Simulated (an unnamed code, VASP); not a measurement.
# SnSe2: VASP beside the unnamed code

One calculation is typed for both programs; each brings its own data sets. How far apart do they land? The cell is taken from a series of runs on this material, whose earlier steps may have relaxed, scaled, displaced or heated it; both programs get it as it stands.

Program: the unnamed code. Level of theory: plane waves, with VASP 6.6.1 beside it; PBEsol with D3(BJ). Results are calculated unless marked as measured.

### Step 1. Set-up

The structure is trigonal, space group P-3m1 (No. 164). Conventional cell: a = 3.788 Å, b = 3.788 Å, c = 5.716 Å, α = 90.00°, β = 90.00°, γ = 120.00°. Nearest to Se lie 3 Sn at 2.70 Å. Nearest to Sn lie 6 Se at 2.70 Å. Farther neighbours and most contacts between anions are not listed.

### Step 2. VASP: zone-centre phonons, PBEsol with D3(BJ)

Second derivatives magnify differences that forces hide, and they need a tight electronic threshold.

Lines of VASP's logs that name or quote its potential files are left out.

File INCAR:

```
SYSTEM = SnSe2
PREC = Accurate
ENCUT = 500
EDIFF = 1E-08
NELM = 120
ISMEAR = 0
SIGMA = 0.02
LREAL = .FALSE.
ALGO = Normal
GGA = PS
IVDW = 12
NBANDS = 19
LORBIT = 11
LWAVE = .FALSE.
LCHARG = .FALSE.
ISIF = 2
IBRION = 6
NFREE = 2
POTIM = 0.015
NSW = 1
LASPH = .TRUE.
GGA_COMPAT = .FALSE.
KPAR = 2
```

File POSCAR:

```
SnSe2
1.0
    3.7876135391      0.0000000000      0.0000000000
   -1.8938067695      3.2801695446      0.0000000000
    0.0000000000      0.0000000000      5.7157572464
Se Sn
2 1
Direct
    0.3333333333      0.6666666667      0.2773955851
    0.6666666667      0.3333333333      0.7226044149
    0.0000000000      0.0000000000      0.0000000000
```

File KPOINTS:

```
Automatic mesh
0
Gamma
12 12 6
0 0 0
```

PAW data sets: Se and Sn_d (PBE family, release 64).

Launch:

```bash
$ mpirun -np 2 vasp_std
```

Numbers of over 12 decimals in the logs are rounded to 6 here.

Output:

```text
[banner, memory and clock lines left out]
running    2 mpi-ranks, on    1 nodes
 distrk:  each k-point on    1 cores,    2 groups
 distr:  one band on    1 cores,    1 groups

 POSCAR found type information on POSCAR SeSn
 POSCAR found :  2 types and       3 ions
|                                                                             |
|               ----> ADVICE to this user running VASP <----                  |
|                                                                             |
|     You enforced a specific xc type in the INCAR file but a different       |
|     [... a line on the potential file left out ...]
|     I HOPE YOU KNOW WHAT YOU ARE DOING!                                     |
|                                                                             |

 LDA part: xc-table for (Slater+PW92), standard interpolation
 POSCAR, INCAR and KPOINTS ok, starting setup
 FFT: planning ... GRIDC
 FFT: planning ... GRID_SOFT
 FFT: planning ... GRID
 WAVECAR not read
 entering main loop
       N       E                     dE             d eps       ncg     rms          rms(c)
DAV:   1     0.199591692428E+03    0.19959E+03   -0.12054E+04  3893   0.157E+03
DAV:   2     0.941993399224E+01   -0.19017E+03   -0.18438E+03  4032   0.390E+02
DAV:   3    -0.123938013576E+02   -0.21814E+02   -0.21197E+02  4680   0.115E+02
DAV:   4    -0.131605746738E+02   -0.76677E+00   -0.76472E+00  4499   0.220E+01
DAV:   5    -0.131772692058E+02   -0.16695E-01   -0.16693E-01  5115   0.349E+00    0.526E+00
DAV:   6    -0.129579097705E+02    0.21936E+00   -0.43460E-01  5533   0.766E+00    0.334E+00
DAV:   7    -0.129330120362E+02    0.24898E-01   -0.13464E-01  4496   0.264E+00    0.928E-01
DAV:   8    -0.129312132319E+02    0.17988E-02   -0.11008E-02  4821   0.106E+00    0.270E-01
DAV:   9    -0.129312161210E+02   -0.28891E-05   -0.12219E-03  4199   0.265E-01    0.775E-02
DAV:  10    -0.129312118109E+02    0.43101E-05   -0.10781E-04  4414   0.680E-02    0.270E-02
DAV:  11    -0.129312208007E+02   -0.89898E-05   -0.16253E-05  3999   0.259E-02    0.500E-03
DAV:  12    -0.129312213918E+02   -0.59105E-06   -0.12360E-06  5038   0.820E-03    0.491E-03
DAV:  13    -0.129312214217E+02   -0.29952E-07   -0.48359E-07  3986   0.642E-03    0.141E-03
DAV:  14    -0.129312214401E+02   -0.18390E-07   -0.23350E-08  3972   0.121E-03    0.625E-04
DAV:  15    -0.129312214349E+02    0.51641E-08   -0.44844E-09  2681   0.688E-04
   1 F= -.14007014E+02 E0= -.14006939E+02  d E =-.150963E-03
[... from here on, the cycles between the ionic steps are left out ...]
   2 F= -.14006560E+02 E0= -.14006487E+02  d E =-.144782E-03
   3 F= -.14006560E+02 E0= -.14006487E+02  d E =-.144769E-03
   4 F= -.14006431E+02 E0= -.14006393E+02  d E =-.765370E-04
   5 F= -.14005767E+02 E0= -.14005699E+02  d E =-.136023E-03
   6 F= -.14006390E+02 E0= -.14006314E+02  d E =-.151237E-03
   7 F= -.14006390E+02 E0= -.14006314E+02  d E =-.151241E-03
   8 F= -.14005349E+02 E0= -.14005274E+02  d E =-.150107E-03
 Finite differences progress:
  Degree of freedom:   4/  4
  Displacement:        1/  2
  Total:               7/  8
 bond charge predicted
       N       E                     dE             d eps       ncg     rms          rms(c)
DAV:   1    -0.129184088999E+02    0.11149E-01   -0.43656E+00  4891   0.117E+01    0.416E-01
DAV:   2    -0.129295818487E+02   -0.11173E-01   -0.12827E-01  5199   0.255E+00    0.155E-01
DAV:   3    -0.129296418996E+02   -0.60051E-04   -0.24548E-03  4462   0.409E-01    0.947E-02
DAV:   4    -0.129295750154E+02    0.66884E-04   -0.17330E-04  5396   0.101E-01    0.528E-02
DAV:   5    -0.129295578900E+02    0.17125E-04   -0.75551E-05  4358   0.648E-02    0.179E-02
DAV:   6    -0.129295576620E+02    0.22795E-06   -0.12397E-05  4640   0.196E-02    0.100E-02
DAV:   7    -0.129295577948E+02   -0.13275E-06   -0.39562E-06  4094   0.132E-02    0.218E-03
DAV:   8    -0.129295578071E+02   -0.12377E-07   -0.25725E-07  4091   0.353E-03    0.631E-04
DAV:   9    -0.129295578180E+02   -0.10854E-07   -0.13573E-08  3574   0.961E-04    0.401E-04
DAV:  10    -0.129295578250E+02   -0.70440E-08   -0.34245E-09  2047   0.411E-04
   9 F= -.14005349E+02 E0= -.14005274E+02  d E =-.150109E-03
 Finite differences progress:
  Degree of freedom:   4/  4
  Displacement:        2/  2
  Total:               8/  8
```

OUTCAR, selected parts (step 2):

```text
ion  position               nearest neighbor table
   1  0.333  0.667  0.277-   3 2.70   3 2.70   3 2.70
   2  0.667  0.333  0.723-   3 2.70   3 2.70   3 2.70
   3  0.000  0.000  0.000-   1 2.70   2 2.70   1 2.70   2 2.70   2 2.70   1 2.70

  LATTYP: Found a hexagonal cell.
 ALAT       =     3.7876135391
 C/A-ratio  =     1.5090655864

 Subroutine GETGRP returns: Found 12 space group operations
 (whereof 12 operations were pure point group operations)

The static configuration has the point symmetry D_3d.

 Found    100 irreducible k-points:

   k-points           NKPTS =    100   k-points in BZ     NKDIM =    100   number of bands    NBANDS=     19

   dimension x,y,z NGX =    28 NGY =   28 NGZ =   42
   dimension x,y,z NGXF=    56 NGYF=   56 NGZF=   84

   ENCUT  =  500.0 eV  36.75 Ry    6.06 a.u.   6.91  6.91 10.42*2*pi/ulx,y,z

   NELECT =      26.0000    total number of electrons

 k-points in reciprocal lattice and weights: Automatic mesh
   0.00000000  0.00000000  0.00000000       0.001
   0.08333333 -0.00000000  0.00000000       0.007
   0.16666667 -0.00000000  0.00000000       0.007
   0.25000000 -0.00000000  0.00000000       0.007
   0.33333333 -0.00000000  0.00000000       0.007
   0.41666667 -0.00000000  0.00000000       0.007
   0.50000000 -0.00000000  0.00000000       0.003
   0.08333333  0.08333333  0.00000000       0.007
   0.16666667  0.08333333  0.00000000       0.014
[...]
0.33333333  0.25000000  0.50000000       0.014
   0.33333333  0.33333333  0.50000000       0.002

 Edisp (eV)   -1.07579

 average (electrostatic) potential at core
       1 -52.4337       2 -52.5047       3-101.5214

 E-fermi :   5.4491

 k-point     1 :       0.0000    0.0000    0.0000
  band No.  band energies     occupation
    ...
      9       4.4027      2.00000
     10       4.4027      2.00000
     11       4.5196      2.00000
     12       4.5196      2.00000
     13       5.2719      2.00000
     14       5.9416      0.00000
     15       8.0814      0.00000
     16       9.7599      0.00000
     17       9.7599      0.00000
     18      13.3150      0.00000
    ...

 k-point     2 :       0.0833   -0.0000    0.0000
  band No.  band energies     occupation
    ...
      9       3.4231      2.00000
     10       3.9636      2.00000
     11       4.1366      2.00000
     12       4.8255      2.00000
     13       5.4132      1.98874
     14       6.6727      0.00000
     15       8.4489      0.00000
     16       9.4454      0.00000
     17       9.8444      0.00000
     18      13.0409      0.00000
    ...

 k-point     3 :       0.1667   -0.0000    0.0000
  band No.  band energies     occupation
    ...
      9       2.1560      2.00000
     10       3.2910      2.00000
     11       3.4344      2.00000
     12       5.0001      2.00000
     13       5.3324      2.00000
     14       7.3524      0.00000
     15       8.7278      0.00000
     16       9.6425      0.00000
     17      10.0087      0.00000
     18      11.9475      0.00000
    ...

 Edisp (eV)   -1.07579

  Total       0.22768     0.22768     0.22872     0.00000     0.00000    -0.00000
  in kB       5.13679     5.13679     5.16040     0.00000     0.00000    -0.00000
  external pressure =        5.14 kB  Pullay stress =        0.00 kB

  energy-cutoff  :      500.00
  volume of cell :       71.01
      direct lattice vectors                 reciprocal lattice vectors
     3.787613539  0.000000000  0.000000000     0.264018488  0.152431145  0.000000000
    -1.893806770  3.280169545  0.000000000     0.000000000  0.304862290  0.000000000
     0.000000000  0.000000000  5.715757246     0.000000000  0.000000000  0.174954946

 POSITION                                       TOTAL-FORCE (eV/Angst)
 -----------------------------------------------------------------------------------
     -0.00000      2.18678      1.58553        -0.000000     -0.000000     -0.087213
      1.89381      1.09339      4.13023        -0.000000      0.000000     -0.134970
      0.00000      0.00000     -0.01500         0.000000     -0.000000      0.222183
 -----------------------------------------------------------------------------------
    total drift:                               -0.000000     -0.000000     -0.000117

  FREE ENERGIE OF THE ION-ELECTRON SYSTEM (eV)
  ---------------------------------------------------
  free  energy   TOTEN  =       -14.0053494640 eV

  energy  without entropy=      -14.0051993553  energy(sigma->0) =      -14.00527441

 Eigenvectors and eigenvalues of the dynamical matrix
 ----------------------------------------------------

   1 f  =    7.309482 THz    45.926828 2PiTHz  243.818063 cm-1    30.229573 meV
             X         Y         Z           dx          dy          dz
     -0.000000  2.186780  1.585526     0.000000    0.000000    0.463265
      1.893807  1.093390  4.130231     0.000000    0.000000    0.463265
      0.000000  0.000000  0.000000    -0.000000   -0.000000   -0.755493

   2 f  =    5.250529 THz    32.990048 2PiTHz  175.138802 cm-1    21.714434 meV
             X         Y         Z           dx          dy          dz
     -0.000000  2.186780  1.585526    -0.000000   -0.000000   -0.707107
      1.893807  1.093390  4.130231     0.000000    0.000000    0.707107
      0.000000  0.000000  0.000000     0.000000    0.000000    0.000000

   3 f  =    4.481396 THz    28.157439 2PiTHz  149.483269 cm-1    18.533555 meV
             X         Y         Z           dx          dy          dz
     -0.000000  2.186780  1.585526     0.254844    0.387093   -0.000000
      1.893807  1.093390  4.130231     0.254844    0.387093    0.000000
      0.000000  0.000000  0.000000    -0.415308   -0.630830    0.000000

   4 f  =    4.481396 THz    28.157439 2PiTHz  149.483269 cm-1    18.533555 meV
             X         Y         Z           dx          dy          dz
     -0.000000  2.186780  1.585526    -0.387093    0.254844    0.000000
      1.893807  1.093390  4.130231    -0.387093    0.254844    0.000000
      0.000000  0.000000  0.000000     0.630830   -0.415308    0.000000

   5 f  =    4.046471 THz    25.424727 2PiTHz  134.975745 cm-1    16.734852 meV
             X         Y         Z           dx          dy          dz
     -0.000000  2.186780  1.585526     0.388822    0.590608   -0.000000
      1.893807  1.093390  4.130231    -0.388822   -0.590608    0.000000
      0.000000  0.000000  0.000000     0.000000   -0.000000    0.000000

   6 f  =    4.046471 THz    25.424727 2PiTHz  134.975745 cm-1    16.734852 meV
             X         Y         Z           dx          dy          dz
     -0.000000  2.186780  1.585526     0.590608   -0.388822   -0.000000
      1.893807  1.093390  4.130231    -0.590608    0.388822    0.000000
      0.000000  0.000000  0.000000    -0.000000    0.000000   -0.000000

   7 f/i=    0.000742 THz     0.004665 2PiTHz    0.024765 cm-1     0.003071 meV
             X         Y         Z           dx          dy          dz
     -0.000000  2.186780  1.585526    -0.000000   -0.000000    0.534215
      1.893807  1.093390  4.130231    -0.000000   -0.000000    0.534215
      0.000000  0.000000  0.000000    -0.000000   -0.000000    0.655156

   8 f/i=    0.002011 THz     0.012635 2PiTHz    0.067075 cm-1     0.008316 meV
             X         Y         Z           dx          dy          dz
     -0.000000  2.186780  1.585526     0.037546    0.532732    0.000000
      1.893807  1.093390  4.130231     0.037546    0.532732    0.000000
      0.000000  0.000000  0.000000     0.046078    0.653797    0.000000

   9 f/i=    0.002011 THz     0.012635 2PiTHz    0.067075 cm-1     0.008316 meV
             X         Y         Z           dx          dy          dz
     -0.000000  2.186780  1.585526    -0.532732    0.037546    0.000000
      1.893807  1.093390  4.130231    -0.532732    0.037546    0.000000
      0.000000  0.000000  0.000000    -0.653797    0.046078    0.000000

 ELASTIC MODULI CONTR FROM IONIC RELAXATION (kBar)
 Direction    XX          YY          ZZ          XY          YZ          ZX
 --------------------------------------------------------------------------------
 XX        -130.7345    -77.7321   -305.2654     -0.0000     78.8432      0.0000
 YY         -77.7321   -130.7345   -305.2654     -0.0000    -78.8432     -0.0000
 ZZ        -305.2654   -305.2654   -894.0231     -0.0000      0.0000      0.0000
 XY          -0.0000     -0.0000     -0.0000    -26.5012     -0.0000     78.8432
 YZ          78.8432    -78.8432      0.0000     -0.0000   -234.5644     -0.0000
 ZX           0.0000     -0.0000      0.0000     78.8432     -0.0000   -234.5646
 --------------------------------------------------------------------------------

 total charge
# of ion       s       p       d       tot
------------------------------------------
    1        1.492   2.293   0.033   3.819
    2        1.492   2.293   0.033   3.819
    3        1.072   1.048  10.105  12.225
--------------------------------------------------
tot          4.055   5.635  10.172  19.863

[... 3 further parts left out ...]
```

CONTCAR:

```
SnSe2
   1.00000000000000
     3.7876135391000001    0.0000000000000000    0.0000000000000000
    -1.8938067695000000    3.2801695446000001    0.0000000000000000
     0.0000000000000000    0.0000000000000000    5.7157572463999999
  Se              Sn
     2     1
Direct
     0.3333333332999970    0.6666666667000030    0.2773955851000025
     0.6666666667000030    0.3333333332999970    0.7226044148999975
     0.0000000000000000    0.0000000000000000   -0.0026243241889686
```

The last energy, forces, stress and levels in OUTCAR belong to the last displaced cell, not to the cell of POSCAR. The PAW data sets were made with PBE, which is usual practice but a small mismatch for other functionals.

Levels, forces or a CONTCAR printed for this step are those of its last displaced cell, not of the structure at rest.

[end of part 1 of 2]

[Lines on the potential files, build, host, timing and source positions are cut from VASP's logs without a mark.]

[Logs are printed without paths, hosts, clocks, repeated set-up lines and the standing remarks that a program may print on its own settings, such as how far it seeks lower states.]

[Hosts, paths, dates, database ids (printed as entryN), source tags and the programs' standing remarks are cut or masked in the printed files.]

[VASP runs that did not converge can be left out without a line of their own.]
